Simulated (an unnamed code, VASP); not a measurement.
# ZnSe (Stilleite): VASP beside the unnamed code, part 2 of 2

Aim: how closely do two programs agree when they are given the same cell, functional and k mesh? The structure shown is the end of the unnamed-code relaxation below.

VASP 6.6.1 and the unnamed code.

So far. Step 6 (VASP: single point, PBE, pair 2): The run ends at a pressure of 0.51 GPa.

### Step 7. Comparison

What differs besides the data sets and the points named for the pairs above, as far as they apply: the data sets hold 28 valence electrons in the unnamed code (on its PAW soft_1 files) and 18 in VASP. Total energies have different zeros and are not compared.

The two programs side by side:

```
              quantity  unnamed  VASP  difference
        pressure (GPa)    0.30   0.51       -0.21
gap on the k mesh (eV)   1.106  1.111      -0.005
```

A gap on the mesh is an upper bound, since the band edges may lie between its points.

### Step 8. The unnamed code: relaxation, PBE

This run makes the geometry at which the two programs are then compared. The cell compared in this pair holds 46.72 Å³, against 46.84 Å³ for the pair before.

The structure compared here is the end of the unnamed-code relaxation.

input.yaml

```yaml
crystal:
  lattice:
    - [0.0, 2.8876243361, 2.7803250589]
    - [2.8876243361, 0.0, 2.7803250589]
    - [2.8876243361, 2.8876243361, 0.0]
  atoms:
    - { symbol: Zn, position: [0.0, 0.0, 0.0] }
    - { symbol: Se, position: [0.75, 0.75, 0.75] }
  conventional_axes: [[-1, 1, 1], [1, -1, 1], [1, 1, -1]]
kpoints:
  mp_grid: { grid: [12, 12, 12] }
hamiltonian:
  xc: pbe
  pseudopotentials: { kind: paw, paw: { folder: soft_1 } }
scf:
  occupations: { method: gaussian, width: 0.02 }
output:
  forces: true
  stress: true
  eigenvalues: true
relax:
  adjacent_minimum: "off"
  f_tol: 0.001
  max_steps: 60
  cell: { stress_tol: 0.01, fix: [c, angles] }
```

The run is started by

```sh
dft run input.yaml --threads 4 --pin off --max-ram 10240MiB --backend cpu --events-out ev --progress --plain --runs-dir out
```

Numbers of over 12 decimals in the logs are rounded to 6 here.

The log of the run:

```text
[...]
Crystal: 2 atoms, lattice volume = 46.367 Å³
Basis set: ecut = 420 eV, 925 PW (Γ), exchange–correlation on 54×54×60 points (8 copies of the dense FFT grid, shifted against one another)
Bands: 18, of which v1, the nominal top of the filled ones, is band 14 counted from 1 (13 counted from 0)
Symmetry: 8 space group operations
[...]
k-points: 163 of 1728 (time reversal used)
[...]
k-point 162: bands = [... 10 lower, 0.2910, 1.7157, 3.9618, 3.9618, 9.1321, 9.4017, 16.9703, 17.2382]
--- Relaxed structure (3 steps of the walk, 3 accepted, 1 SCFs on fresh bases) ---
[...]
cell:  # Å, volume = 46.7178 Å³
    - [0, 2.898536, 2.7803250589]
    - [2.898536, 0, 2.7803250589]
    - [2.898536, 2.898536, 0]
  atoms:
    - { symbol: Zn, position: [0, 0, 0] }
    - { symbol: Se, position: [0.750000, 0.750000, 0.750000] }
[key lines of the parts left out:]
SCF converged after 8 iterations
Free energy (F): -8789.542583 eV
Fermi energy:    6.825715 eV
P = ⅓ Tr σ = 0.4428 GPa (4.428 kbar)
```

Elapsed: 13 s, on 4 threads of Arm Neoverse V2, shared host; peak memory 0.51 GiB.

### Step 9. VASP: single point, PBE, pair 3

The same cell, functional, mesh and smearing now go to VASP, with its own data sets.

INCAR

```
SYSTEM = ZnSe
PREC = Accurate
ENCUT = 500
EDIFF = 1E-06
NELM = 120
ISMEAR = 0
SIGMA = 0.02
LREAL = .FALSE.
ALGO = Normal
GGA = PE
NBANDS = 15
LORBIT = 11
LWAVE = .FALSE.
LCHARG = .FALSE.
ISIF = 2
LASPH = .TRUE.
GGA_COMPAT = .FALSE.
EFERMI = MIDGAP
KPAR = 2
```

POSCAR

```
ZnSe
1.0
    0.0000000000      2.8985355851      2.7803250589
    2.8985355851      0.0000000000      2.7803250589
    2.8985355851      2.8985355851      0.0000000000
Zn Se
1 1
Direct
    0.0000000000      0.0000000000      0.0000000000
    0.7500000000      0.7500000000      0.7500000000
```

KPOINTS

```
Automatic mesh
0
Gamma
12 12 12
0 0 0
```

PAW data sets: Zn and Se (PBE family, release 64).

The run is started by

```sh
mpirun -np 2 vasp_std
```

The log of the run:

```text
[... set-up lines as in an earlier step ...]
 entering main loop
       N       E                     dE             d eps       ncg     rms          rms(c)
DAV:   1     0.857531228023E+02    0.85753E+02   -0.86757E+03  4890   0.133E+03
DAV:   2    -0.892800585501E+00   -0.86646E+02   -0.82099E+02  5485   0.254E+02
DAV:   3    -0.627063440238E+01   -0.53778E+01   -0.53549E+01  5961   0.625E+01
DAV:   4    -0.631632569245E+01   -0.45691E-01   -0.45685E-01  5814   0.623E+00
[...]
DAV:  11    -0.602654627387E+01   -0.50640E-05   -0.29096E-05  5639   0.393E-02    0.530E-03
DAV:  12    -0.602654741390E+01   -0.11400E-05   -0.28558E-06  6206   0.999E-03    0.325E-03
DAV:  13    -0.602654748467E+01   -0.70773E-07   -0.56160E-07  4337   0.618E-03
   1 F= -.60265475E+01 E0= -.60265475E+01  d E =0.000000E+00
```

OUTCAR, selected parts (step 9):

```text
  Total        0.0633329      0.0633329      0.4469594      0.0000000      0.0000000      0.0000000
  in kB        2.1719872      2.1719872     15.3283638      0.0000000      0.0000000      0.0000000
  external PRESSURE =       6.5574461 kB  Pullay stress =       0.0000000 kB

 POSITION                                       TOTAL-FORCE (eV/Angst)
 -----------------------------------------------------------------------------------
      0.00000      0.00000      0.00000         0.000000      0.000000      0.000000
      4.34780      4.34780      4.17049        -0.000000     -0.000000      0.000000
 -----------------------------------------------------------------------------------
    total drift:                                0.000001      0.000001     -0.000001

  FREE ENERGIE OF THE ION-ELECTRON SYSTEM (eV)
  ---------------------------------------------------
  free  energy   TOTEN  =        -6.0265474847 eV

  energy  without entropy=       -6.0265474847  energy(sigma->0) =       -6.02654748

[... 1 part as in an earlier step ...]

[... 2 further parts left out ...]
[key lines of the parts left out:]
E-fermi :   2.0257
```

The run ends at a pressure of 0.66 GPa.

### Step 10. Comparison

What differs besides the data sets and the points named for the pairs above, as far as they apply: the data sets hold 28 valence electrons in the unnamed code (on its PAW soft_1 files) and 18 in VASP. Total energies have different zeros and are not compared.

Both answers:

```
              quantity  unnamed  VASP  difference
        pressure (GPa)    0.44   0.66       -0.21
gap on the k mesh (eV)   1.084  1.089      -0.005
```

A gap on the mesh is an upper bound, since the band edges may lie between its points.

### Step 11. Outcome

```yaml
difference_in_gap_on_the_k_mesh_single_point_pbe_pair_1: -0.0046 eV
difference_in_gap_on_the_k_mesh_single_point_pbe_pair_2: -0.0047 eV
difference_in_gap_on_the_k_mesh_single_point_pbe_pair_3: -0.0050 eV
```

The difference in gap on the k mesh is -0.0050 eV (single point, PBE, pair 3), within the 0.08 eV picked in this series as the mark of a large difference. The data sets hold unlike numbers of valence electrons (28 in the unnamed code and 18 in VASP), so part of the differences may come from the potentials. 5 further pairs of this series are not shown here. How closely two codes agree says nothing of how well the functional describes the real material.

[Lines on the potential files, build, host, timing and source positions are cut from VASP's logs without a mark.]

[Logs are printed without paths, hosts, clocks, repeated set-up lines and the standing remarks that a program may print on its own settings, such as how far it seeks lower states.]

[Hosts, paths, dates, database ids (printed as entryN), source tags and the programs' standing remarks are cut or masked in the printed files.]

[VASP runs that did not converge can be left out without a line of their own.]
